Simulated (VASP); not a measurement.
# Ba2Hg (I4/mmm) in VASP: single point with r2SCAN

Aim: the single point of Ba2Hg with r2SCAN.

All numbers are computed with VASP 6.6.1; they aren't measurements. Logs are shortened: lines on timing, memory, paths and dates and some standing lists are left out, and cuts for length are marked.

### Step 1. The cell of the first run

Symmetry: I4/mmm, No. 139, tetragonal system. Conventional cell: a = 4.196 Å, b = 4.196 Å, c = 15.174 Å, α = 90.00°, β = 90.00°, γ = 90.00°. Within 4.7 Å of Ba (site symmetry 4mm) lie 4 Hg at 3.56 Å and 9 Ba at 3.95 to 4.70 Å. Within 4.7 Å of Hg (site symmetry 4/mmm) lie 8 Ba at 3.56 Å and 4 Hg at 4.20 Å.

### Step 2. Single point, r2SCAN

Contents of POSCAR:

```
Ba2Hg
1.0
    0.0000000000      4.1956560000      0.0000000000
    4.1956560000      0.0000000000      0.0000000000
    2.0978280000      2.0978280000     -7.5871440000
Ba Hg
2 1
Direct
    0.3700000000      0.3700000000      0.2600000000
    0.6300000000      0.6300000000      0.7400000000
    0.0000000000      0.0000000000      0.0000000000
```

Contents of INCAR.step1:

```
SYSTEM = Ba2Hg
ALGO     = Normal         ! electronic algorithm
EDIFF    = 1E-4           ! SCF threshold, eV
ENCUT    = 520            ! plane-wave cutoff, eV
GGA      = PE             ! functional
ISMEAR   = -1             ! smearing method
LASPH    = .True.         ! aspherical terms in the spheres
LCHARG   = .False.        ! write CHGCAR
LREAL    = .False.        ! projectors in reciprocal space
LWAVE    = .True.         ! write WAVECAR
NBANDS   = 23             ! bands
NELM     = 60             ! most SCF steps
PREC     = Accurate       ! precision mode
SIGMA    = 0.1126         ! smearing width, eV
```

Contents of INCAR.step2:

```
SYSTEM = Ba2Hg
ALGO     = Normal         ! electronic algorithm
EDIFF    = 1E-6           ! SCF threshold, eV
ENCUT    = 520            ! plane-wave cutoff, eV
ISIF     = 2              ! what is computed and relaxed
ISMEAR   = -1             ! smearing method
ISTART   = 1            
LASPH    = .True.         ! aspherical terms in the spheres
LCHARG   = .True.         ! write CHGCAR
LELF     = .True.         ! ELF
LMIXTAU  = .True.       
LREAL    = .False.        ! projectors in reciprocal space
LVHAR    = .True.       
LWAVE    = .False.        ! write WAVECAR
METAGGA  = R2SCAN         ! meta-GGA
NBANDS   = 23             ! bands
NELM     = 60             ! most SCF steps
PREC     = Accurate       ! precision mode
SIGMA    = 0.1126         ! smearing width, eV
```

Contents of KPOINTS:

```
k-points
0
Gamma
  8 8 8
  0 0 0
```

Potentials or basis: VASP PAW PBE potentials, release 64 (Ba_sv, Hg).

Launch:

```console
> cat potpaw_PBE.64/Ba_sv/POTCAR potpaw_PBE.64/Hg/POTCAR > POTCAR
> cp INCAR.step1 INCAR
> mpirun -np 1 vasp_std > vasp.out
> cp INCAR.step2 INCAR
> mpirun -np 1 vasp_std > vasp.out
```

OUTCAR:

```text
SYSTEM = Ba2Hg
   EDIFF = 1E-6
   ENCUT = 520
   ISIF = 2
   ISMEAR = -1
   ISTART = 1
   LASPH = .True.
   LREAL = .False.
   METAGGA = R2SCAN
   NELM = 60
   PREC = Accurate

 ion  position               nearest neighbor table
   1  0.370  0.370  0.260-   3 3.56   3 3.56   3 3.56   3 3.56   2 3.95   2 4.70   2 4.70   2 4.70
                             2 4.70
   2  0.630  0.630  0.740-   3 3.56   3 3.56   3 3.56   3 3.56   1 3.95   1 4.70   1 4.70   1 4.70
                             1 4.70
   3  0.000  0.000  0.000-   1 3.56   2 3.56   2 3.56   2 3.56   1 3.56   1 3.56   2 3.56   1 3.56

  LATTYP: Found a body centered tetragonal cell.
 ALAT       =     4.1956560000
 C/A-ratio  =     3.6166663807

  Lattice vectors:

 A1 = (  -2.0978280000,   2.0978280000,   7.5871440000)
 A2 = (   2.0978280000,  -2.0978280000,   7.5871440000)
 A3 = (   2.0978280000,   2.0978280000,  -7.5871440000)

Analysis of symmetry for initial positions (statically):
=====================================================================
 Subroutine PRICEL returns:
 Original cell was already a primitive cell.

 Routine SETGRP: Setting up the symmetry group for a
 body centered tetragonal supercell.

 Subroutine GETGRP returns: Found 16 space group operations
 (whereof 16 operations were pure point group operations)
 out of a pool of 16 trial point group operations.

The static configuration has the point symmetry D_4h.

Analysis of symmetry for dynamics (positions and initial velocities):
=====================================================================
 Subroutine PRICEL returns:
 Original cell was already a primitive cell.

 Routine SETGRP: Setting up the symmetry group for a
 body centered tetragonal supercell.

 Subroutine GETGRP returns: Found 16 space group operations
 (whereof 16 operations were pure point group operations)
 out of a pool of 16 trial point group operations.

The dynamic configuration has the point symmetry D_4h.

 Subroutine INISYM returns: Found 16 space group operations
 (whereof 16 operations are pure point group operations),
 and found     1 'primitive' translations

----------------------------------------------------------------------------------------

                                     Primitive cell

  volume of cell :     133.5605

  direct lattice vectors                    reciprocal lattice vectors
[... 84 lines left out ...]
   LNONCOLLINEAR =      F non collinear calculations
   LSORBIT =      F    spin-orbit coupling
   LASPH  =      T    aspherical Exc in radial PAW
   ENCUT  =  520.0 eV  38.22 Ry    6.18 a.u.   7.80  7.80 15.15*2*pi/ulx,y,z
   NELM   =     60;   NELMIN=  2; NELMDL=  0     # of ELM steps
   EDIFF  = 0.1E-05   stopping-criterion for ELM
   LREAL  =      F    real-space projection
   EDIFFG = 0.1E-04   stopping-criterion for IOM
   NSW    =      0    number of steps for IOM
   IBRION =     -1    ionic relax: 0-MD 1-quasi-New 2-CG
   NFREE  =      0    steps in history (QN), initial steepest desc. (CG)
   ISIF   =      2    stress and relaxation
   ISYM   =      2    0-nonsym 1-usesym 2-fastsym
   POTIM  = 0.5000    time-step for ionic-motion
   TEBEG  =    0.0;   TEEND  =   0.0 temperature during run
   PSTRESS=    0.0 pullay stress
   NELECT =      32.0000    total number of electrons
   NUPDOWN=      -1.0000    fix difference up-down
   EMIN   =  10.00;   EMAX   =-10.00  energy-range for DOS
   EFERMI =   0.00;   METHOD = LEGACY
   ISMEAR =    -1;   SIGMA  =   0.11  broadening in eV -4-tet -1-fermi 0-gaus
   EFERMI_NEDOS =   21; number of points for ismear=-14 and -15
   IALGO  =     38    algorithm
   IMIX   =      4    mixing-type and parameters
     AMIX     =   0.40;   BMIX     =  1.00
     AMIX_MAG =   1.60;   BMIX_MAG =  1.00
  volume/ion in A,a.u.               =      44.52       300.44
  Fermi-wavevector in a.u.,A,eV,Ry     =   1.016792  1.921458 14.066601  1.033866
  Thomas-Fermi vector in A             =   2.150156
   LORBIT       =      0    0 simple, 1 ext, 2 COOP (PROOUT), +10 PAW based schemes
   METAGGA = R2SCAN    functional components
   LHFCALC =     F    Hartree Fock is set to
   AEXX    =    0.0000 exact exchange contribution
   IVDW    =     0    specifies the selected vdW correction
   LEPSILON=     F    determine dielectric tensor
   LRPA    =     F    only Hartree local field effects (RPA)
 non-spin polarized calculation
  energy-cutoff  :      520.00
  volume of cell :      133.56
 maximum number of plane-waves:      3618
   NGX = 15   NGY = 15   NGZ = 31

 number of electron      32.0000004 magnetization

 Free energy of the ion-electron system (eV)
  ---------------------------------------------------
  ext. energy  EPLUGINS =         0.00000000
  ---------------------------------------------------
  free energy    TOTEN  =      -103.54780073 eV

  energy without entropy =     -103.43828889  energy(sigma->0) =     -103.49304481

 E-fermi :   2.3664     XC(G=0):  -8.8275

 val. band max:        2.3643534157   @ k =   0.5000   0.0000   0.2500
 cond. band min:       2.3743129198   @ k =   0.3750   0.0000  -0.0000
 fundamental gap:      0.0099595040
 Fermi energy:         2.3664185063

 k-point     1 :       0.0000    0.0000    0.0000
  band No.  band energies     occupation
      1     -27.4065      2.00000
      2     -27.3580      2.00000
      3     -12.5415      2.00000
      4     -11.9807      2.00000
      5     -11.9807      2.00000
      6     -11.9739      2.00000
[... 613 lines left out ...]
     22       5.5533      0.00000
     23       6.3288      0.00000

 [... further k-points ...]

------------------------ aborting loop because EDIFF is reached ----------------------------------------

  FORCE on cell =-STRESS in cart. coord.  units (eV):
  Direction    XX          YY          ZZ          XY          YZ          ZX
  --------------------------------------------------------------------------------------
  -------------------------------------------------------------------------------------
  Total        0.4541515      0.4541515      0.3975547      0.0000000      0.0000000      0.0000000
  in kB        5.4479517      5.4479517      4.7690228      0.0000000      0.0000000      0.0000000
  external PRESSURE =       5.2216421 kB  Pullay stress =       0.0000000 kB

 VOLUME and BASIS-vectors are now :
 -----------------------------------------------------------------------------
  energy-cutoff  :      520.00
  volume of cell :      133.56
      direct lattice vectors                 reciprocal lattice vectors
     0.000000000  4.195656000  0.000000000     0.000000000  0.238341752  0.065900950
     4.195656000  0.000000000  0.000000000     0.238341752  0.000000000  0.065900950
     2.097828000  2.097828000 -7.587144000     0.000000000  0.000000000 -0.131801901

 POSITION                                       TOTAL-FORCE (eV/Angst)
 -----------------------------------------------------------------------------------
      2.09783      2.09783     -1.97266         0.000000      0.000000      0.080454
      4.19566      4.19566     -5.61449        -0.000000     -0.000000     -0.080454
      0.00000      0.00000      0.00000         0.000000      0.000000      0.000000
 -----------------------------------------------------------------------------------
    total drift:                                0.000000     -0.000000      0.000000

  FREE ENERGIE OF THE ION-ELECTRON SYSTEM (eV)
  ---------------------------------------------------
  free  energy   TOTEN  =      -103.5478007287 eV

  energy  without entropy=     -103.4382888857  energy(sigma->0) =     -103.49304481
```

OUTCAR.step1:

```text
SYSTEM = Ba2Hg
   EDIFF = 1E-4
   ENCUT = 520
   GGA = PE
   ISMEAR = -1
   LASPH = .True.
[... 850 lines left out ...]
      2.09783      2.09783     -1.97266        -0.000000     -0.000000     -0.068662
      4.19566      4.19566     -5.61449         0.000000      0.000000      0.068662
      0.00000      0.00000      0.00000         0.000000      0.000000      0.000000
 -----------------------------------------------------------------------------------
    total drift:                                0.000000     -0.000000      0.000000

  FREE ENERGIE OF THE ION-ELECTRON SYSTEM (eV)
  ---------------------------------------------------
  free  energy   TOTEN  =        -5.1811497551 eV

  energy  without entropy=       -5.0602467181  energy(sigma->0) =       -5.12069824
```

Run time: 6.5 min. Hardware: 1 thread of Intel Xeon Platinum 8375C at 2.90GHz (Ice Lake), shared host; peak memory 0.38 GiB.

What came out:

```
Free energy            : -103.5478 eV
Pressure               : 0.5 GPa
Largest force          : 0.080 eV/Å
Band gap on the k mesh : zero (bands 16 and 17 overlap by 1.51 eV)
```

Forces on the atoms (eV/Å):
```
Ba   0.000  0.000  0.080
Ba   0.000  0.000 -0.080
Hg   0.000  0.000  0.000
```

Levels at points of the mesh, in eV from the Fermi level:
| k point | band 13 | band 14 | band 15 | band 16 | band 17 | band 18 | band 19 | band 20 |
| --- | --- | --- | --- | --- | --- | --- | --- | --- |
| (0.00, 0.00, 0.00) | -7.46 | -5.91 | -1.42 | -0.71 | 0.72 | 1.14 | 1.56 | 2.21 |
| (0.50, 0.00, 0.00) | -7.36 | -4.76 | -1.45 | -0.02 | 0.53 | 1.20 | 1.50 | 1.57 |
| (0.50, 0.50, 0.00) | -7.27 | -4.42 | -1.05 | -0.98 | -0.69 | 0.96 | 1.14 | 1.91 |
| (0.00, 0.00, 0.50) | -7.46 | -5.73 | -2.31 | 0.49 | 0.61 | 1.31 | 1.33 | 1.81 |

Caveat: the PAW data sets were made with another functional, which shifts forces and pressure a little; spin-orbit coupling is left out, which moves the levels of the heavy elements.
